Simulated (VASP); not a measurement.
# Li3Sb (Fm-3m) in VASP: single point with LDA

Aim: the single point of Li3Sb with LDA.

All numbers are computed with VASP 6.6.1; they aren't measurements. Logs are shortened: lines on timing, memory, paths and dates and some standing lists are left out, and cuts for length are marked.

### 1 The cell of the first run

It takes space group Fm-3m (No. 225, cubic). The conventional cell has a = 6.381 Å, b = 6.381 Å, c = 6.381 Å, α = 90.00°, β = 90.00°, γ = 90.00°. Li (site symmetry -43m) has 10 Li at 2.76 to 3.19 Å and 4 Sb at 2.76 Å within 3.6 Å. Li (site symmetry m-3m) has 8 Li at 2.76 Å and 6 Sb at 3.19 Å within 3.6 Å. Within 3.6 Å of Sb (site symmetry m-3m) lie 14 Li at 2.76 to 3.19 Å.

### 2 Single point, LDA

Contents of INCAR:

```
SYSTEM = Li3Sb
PREC = Accurate
ENCUT = 520
EDIFF = 1E-7
ISMEAR = 0
SIGMA = 0.02
LREAL = .FALSE.
LASPH = .TRUE.
NELM = 80
ALGO = Normal
ISIF = 2
LWAVE = .FALSE.
LCHARG = .FALSE.
GGA = CA
NBANDS = 15
```

Contents of KPOINTS:

```
regular mesh
0
G
  6 6 6
  0 0 0
```

Contents of POSCAR:

```
Li3Sb
1.0
    0.0000000000      3.1903851037      3.1903851037
    3.1903851037      0.0000000000      3.1903851037
    3.1903851037      3.1903851037      0.0000000000
Li Sb
3 1
Direct
    0.2500000000      0.2500000000      0.2500000000
    0.7500000000      0.7500000000      0.7500000000
    0.5000000000      0.5000000000      0.5000000000
    0.0000000000      0.0000000000      0.0000000000
```

Potentials or basis: VASP PAW LDA potentials, release 64 (Li_sv, Sb).

Command:

```sh
cat potpaw_LDA.64/Li_sv/POTCAR potpaw_LDA.64/Sb/POTCAR > POTCAR
mpirun -np 1 vasp_std > vasp.out
```

OUTCAR:

```text
SYSTEM = Li3Sb
   PREC = Accurate
   ENCUT = 520
   EDIFF = 1E-7
   ISMEAR = 0
   LREAL = .FALSE.
   LASPH = .TRUE.
   NELM = 80
   ISIF = 2
   GGA = CA

 ion  position               nearest neighbor table
   1  0.250  0.250  0.250-   4 2.76   4 2.76   4 2.76   4 2.76
   2  0.750  0.750  0.750-   4 2.76   4 2.76   4 2.76   4 2.76
   3  0.500  0.500  0.500-   4 3.19   4 3.19   4 3.19   4 3.19   4 3.19   4 3.19
   4  0.000  0.000  0.000-   2 2.76   2 2.76   2 2.76   1 2.76   2 2.76   1 2.76   1 2.76   1 2.76
                             3 3.19   3 3.19   3 3.19   3 3.19   3 3.19   3 3.19

  LATTYP: Found a face centered cubic cell.
 ALAT       =     6.3807702074

  Lattice vectors:

 A1 = (   0.0000000000,   3.1903851037,   3.1903851037)
 A2 = (   3.1903851037,   0.0000000000,   3.1903851037)
 A3 = (   3.1903851037,   3.1903851037,   0.0000000000)

Analysis of symmetry for initial positions (statically):
=====================================================================
 Subroutine PRICEL returns:
 Original cell was already a primitive cell.

 Routine SETGRP: Setting up the symmetry group for a
 face centered cubic supercell.

 Subroutine GETGRP returns: Found 48 space group operations
[... 9 lines left out ...]

 Routine SETGRP: Setting up the symmetry group for a
 face centered cubic supercell.

 Subroutine GETGRP returns: Found 48 space group operations
[... 11 lines left out ...]
                                     Primitive cell

  volume of cell :      64.9470

  direct lattice vectors                    reciprocal lattice vectors
     0.000000000  3.190385104  3.190385104    -0.156720892  0.156720892  0.156720892
     3.190385104  0.000000000  3.190385104     0.156720892 -0.156720892  0.156720892
     3.190385104  3.190385104  0.000000000     0.156720892  0.156720892 -0.156720892

  length of vectors
     4.511885883  4.511885883  4.511885883     0.271448548  0.271448548  0.271448548

  position of ions in fractional coordinates (direct lattice)
     0.250000000  0.250000000  0.250000000
     0.750000000  0.750000000  0.750000000
     0.500000000  0.500000000  0.500000000
     0.000000000  0.000000000  0.000000000

  ion indices of the primitive-cell ions
   primitive index   ion index
                 1           1
                 2           2
                 3           3
                 4           4

----------------------------------------------------------------------------------------

 KPOINTS: regular mesh

Automatic generation of k-mesh.
 Grid dimensions read from file:
 generate k-points for:    6    6    6

 Generating k-lattice:

  Cartesian coordinates                     Fractional coordinates (reciprocal lattice)
    -0.026120149  0.026120149  0.026120149     0.166666667  0.000000000  0.000000000
     0.026120149 -0.026120149  0.026120149     0.000000000  0.166666667  0.000000000
     0.026120149  0.026120149 -0.026120149     0.000000000  0.000000000  0.166666667

  Length of vectors
     0.045241425  0.045241425  0.045241425

  Shift w.r.t. Gamma in fractional coordinates (k-lattice)
     0.000000000  0.000000000  0.000000000

 Subroutine IBZKPT returns following result:
 ===========================================

 Found     16 irreducible k-points:

 Following reciprocal coordinates:
            Coordinates               Weight
  0.000000  0.000000  0.000000      1.000000
  0.166667  0.000000  0.000000      8.000000
  0.333333  0.000000  0.000000      8.000000
  0.500000  0.000000  0.000000      4.000000
  0.166667  0.166667  0.000000      6.000000
  0.333333  0.166667  0.000000     24.000000
[... 8 lines left out ...]
 -0.333333  0.333333  0.166667     24.000000
 -0.333333  0.500000  0.166667     12.000000
   k-points           NKPTS =     16   k-points in BZ     NKDIM =     16   number of bands    NBANDS=     15
   number of dos      NEDOS =    301   number of ions     NIONS =      4
   total plane-waves  NPLWV =  46656
   dimension x,y,z NGX =    36 NGY =   36 NGZ =   36
   dimension x,y,z NGXF=    72 NGYF=   72 NGZF=   72
   ions per type =               3   1
   NGX,Y,Z   is equivalent  to a cutoff of  13.26, 13.26, 13.26 a.u.
   NGXF,Y,Z  is equivalent  to a cutoff of  26.53, 26.53, 26.53 a.u.
 SYSTEM =  Li3Sb
   PREC   = accura    normal or accurate (medium, high low for compatibility)
   ISTART =      0    job   : 0-new  1-cont  2-samecut
   ICHARG =      2    charge: 1-file 2-atom 10-const
   ISPIN  =      1    spin polarized calculation?
   LNONCOLLINEAR =      F non collinear calculations
   LSORBIT =      F    spin-orbit coupling
   LASPH  =      T    aspherical Exc in radial PAW
   ENCUT  =  520.0 eV  38.22 Ry    6.18 a.u.   8.39  8.39  8.39*2*pi/ulx,y,z
   NELM   =     80;   NELMIN=  2; NELMDL= -5     # of ELM steps
   EDIFF  = 0.1E-06   stopping-criterion for ELM
   LREAL  =      F    real-space projection
   EDIFFG = 0.1E-05   stopping-criterion for IOM
   NSW    =      0    number of steps for IOM
   IBRION =     -1    ionic relax: 0-MD 1-quasi-New 2-CG
   NFREE  =      0    steps in history (QN), initial steepest desc. (CG)
   ISIF   =      2    stress and relaxation
   ISYM   =      2    0-nonsym 1-usesym 2-fastsym
   POTIM  = 0.5000    time-step for ionic-motion
   TEBEG  =    0.0;   TEEND  =   0.0 temperature during run
   PSTRESS=    0.0 pullay stress
   NELECT =      14.0000    total number of electrons
   NUPDOWN=      -1.0000    fix difference up-down
   EMIN   =  10.00;   EMAX   =-10.00  energy-range for DOS
   EFERMI =   0.00;   METHOD = LEGACY
   ISMEAR =     0;   SIGMA  =   0.02  broadening in eV -4-tet -1-fermi 0-gaus
   EFERMI_NEDOS =   21; number of points for ismear=-14 and -15
   IALGO  =     38    algorithm
   IMIX   =      4    mixing-type and parameters
     AMIX     =   0.40;   BMIX     =  1.00
     AMIX_MAG =   1.60;   BMIX_MAG =  1.00
  volume/ion in A,a.u.               =      16.24       109.57
  Fermi-wavevector in a.u.,A,eV,Ry     =   0.981592  1.854940 13.109528  0.963523
  Thomas-Fermi vector in A             =   2.112610
   LORBIT       =      0    0 simple, 1 ext, 2 COOP (PROOUT), +10 PAW based schemes
   GGA     = CA    functional components
   LHFCALC =     F    Hartree Fock is set to
   AEXX    =    0.0000 exact exchange contribution
   IVDW    =     0    specifies the selected vdW correction
   LEPSILON=     F    determine dielectric tensor
   LRPA    =     F    only Hartree local field effects (RPA)
 non-spin polarized calculation
 Gauss-broadening in eV      SIGMA  =   0.02
  energy-cutoff  :      520.00
  volume of cell :       64.95
 maximum number of plane-waves:      1807
 NGX is ok and might be reduce to    36
   NGX = 17   NGY = 17   NGZ = 17

 number of electron      13.9999982 magnetization

 Free energy of the ion-electron system (eV)
  ---------------------------------------------------
  ext. energy  EPLUGINS =         0.00000000
  ---------------------------------------------------
  free energy    TOTEN  =       -13.75177446 eV

  energy without entropy =      -13.75177446  energy(sigma->0) =      -13.75177446

 E-fermi :   4.8187     XC(G=0):  -9.1382

 val. band max:        4.5629258656   @ k =   0.0000   0.0000   0.0000
 cond. band min:       5.3400778410   @ k =   0.5000   0.5000   0.0000
 fundamental gap:      0.7771519754
 Fermi energy:         4.8186728019

 k-point     1 :       0.0000    0.0000    0.0000
  band No.  band energies     occupation
      1     -41.3379      2.00000
      2     -40.5021      2.00000
      3     -40.4886      2.00000
      4      -5.0262      2.00000
      5       4.5629      2.00000
      6       4.5629      2.00000
      7       4.5629      2.00000
      8       7.3529      0.00000
      9       7.4974      0.00000
     10       7.4974      0.00000
     11       7.4974      0.00000
     12       9.5860      0.00000
     13       9.5860      0.00000
     14       9.5860      0.00000
     15      11.9387      0.00000

 k-point     2 :       0.1667    0.0000    0.0000
  band No.  band energies     occupation
      1     -41.3376      2.00000
      2     -40.5012      2.00000
      3     -40.4895      2.00000
      4      -4.8754      2.00000
      5       3.0030      2.00000
      6       4.3043      2.00000
      7       4.3043      2.00000
      8       7.3203      0.00000
      9       7.8152      0.00000
     10       7.8152      0.00000
     11       9.0101      0.00000
     12       9.0101      0.00000
     13       9.1897      0.00000
     14      10.2177      0.00000
     15      13.5871      0.00000

 k-point     3 :       0.3333    0.0000    0.0000
  band No.  band energies     occupation
      1     -41.3372      2.00000
      2     -40.4987      2.00000
      3     -40.4919      2.00000
      4      -4.5146      2.00000
      5       1.2360      2.00000
      6       3.9656      2.00000
      7       3.9656      2.00000
      8       7.0955      0.00000
      9       7.0955      0.00000
     10       7.1878      0.00000
     11      10.3692      0.00000
     12      10.4804      0.00000
     13      10.4804      0.00000
     14      12.5484      0.00000
     15      15.4836      0.00000

 k-point     4 :       0.5000    0.0000    0.0000
  band No.  band energies     occupation
      1     -41.3370      2.00000
      2     -40.4955      2.00000
      3     -40.4953      2.00000
      4      -4.2888      2.00000
      5       0.5165      2.00000
      6       3.8459      2.00000
      7       3.8459      2.00000
      8       6.7131      0.00000
      9       6.7131      0.00000
     10       7.1401      0.00000
     11      10.7573      0.00000
     12      12.8170      0.00000
     13      12.8170      0.00000
     14      13.1606      0.00000
     15      13.1606      0.00000
[... 163 lines left out ...]
 k-point    14 :       0.5000    0.3333    0.1667
  band No.  band energies     occupation
      1     -41.3369      2.00000
      2     -40.4977      2.00000
      3     -40.4930      2.00000
      4      -4.2359      2.00000
      5       1.3614      2.00000
      6       2.1436      2.00000
      7       2.9387      2.00000
      8       6.8995      0.00000
      9       8.1080      0.00000
     10       8.6438      0.00000
     11      10.6991      0.00000
     12      10.8168      0.00000
     13      12.9404      0.00000
     14      12.9913      0.00000
     15      14.8242      0.00000

 k-point    15 :      -0.3333    0.3333    0.1667
  band No.  band energies     occupation
      1     -41.3367      2.00000
      2     -40.4954      2.00000
      3     -40.4953      2.00000
      4      -4.0659      2.00000
      5       1.0321      2.00000
      6       1.9313      2.00000
      7       2.5350      2.00000
      8       7.2903      0.00000
      9       7.7566      0.00000
     10      10.1742      0.00000
     11      10.3678      0.00000
     12      10.7873      0.00000
     13      12.2021      0.00000
     14      13.9094      0.00000
     15      14.1484      0.00000

 k-point    16 :      -0.3333    0.5000    0.1667
  band No.  band energies     occupation
      1     -41.3366      2.00000
      2     -40.4966      2.00000
      3     -40.4941      2.00000
      4      -3.9830      2.00000
      5       1.2493      2.00000
      6       1.8190      2.00000
      7       1.9333      2.00000
      8       6.5385      0.00000
      9       8.7238      0.00000
     10       9.3752      0.00000
     11      11.0287      0.00000
     12      12.2582      0.00000
     13      13.2526      0.00000
     14      13.5715      0.00000
     15      14.7486      0.00000

------------------------ aborting loop because EDIFF is reached ----------------------------------------

  FORCE on cell =-STRESS in cart. coord.  units (eV):
  Direction    XX          YY          ZZ          XY          YZ          ZX
  --------------------------------------------------------------------------------------
  -------------------------------------------------------------------------------------
  Total        0.0368903      0.0368903      0.0368903     -0.0000000     -0.0000000      0.0000000
  in kB        0.9100458      0.9100458      0.9100458     -0.0000000     -0.0000000      0.0000000
  external PRESSURE =       0.9100458 kB  Pullay stress =       0.0000000 kB

 VOLUME and BASIS-vectors are now :
 -----------------------------------------------------------------------------
  energy-cutoff  :      520.00
  volume of cell :       64.95
      direct lattice vectors                 reciprocal lattice vectors
     0.000000000  3.190385104  3.190385104    -0.156720892  0.156720892  0.156720892
     3.190385104  0.000000000  3.190385104     0.156720892 -0.156720892  0.156720892
     3.190385104  3.190385104  0.000000000     0.156720892  0.156720892 -0.156720892

 POSITION                                       TOTAL-FORCE (eV/Angst)
 -----------------------------------------------------------------------------------
      1.59519      1.59519      1.59519         0.000000      0.000000      0.000000
      4.78558      4.78558      4.78558        -0.000000     -0.000000     -0.000000
      3.19039      3.19039      3.19039         0.000000      0.000000      0.000000
      0.00000      0.00000      0.00000         0.000000      0.000000      0.000000
 -----------------------------------------------------------------------------------
    total drift:                                0.000000      0.000000      0.000000

  FREE ENERGIE OF THE ION-ELECTRON SYSTEM (eV)
  ---------------------------------------------------
  free  energy   TOTEN  =       -13.7517744590 eV

  energy  without entropy=      -13.7517744590  energy(sigma->0) =      -13.75177446
```

It took 12 s on 1 thread of AMD EPYC 9R45 (Zen 5), shared host; peak memory 0.14 GiB.

What came out:

| Quantity | Value |
| --- | --- |
| Free energy | -13.7518 eV |
| Band gap on the k mesh | 0.78 eV, indirect (least direct gap 2.79 eV) |

Caveat: the cutoff is under 1.25 times the usual one of these potentials, so pressure, stress and relaxed cells hold a basis-set (Pulay) error; spin-orbit coupling is left out, which moves the levels of the heavy elements. A k mesh can miss the band edges.
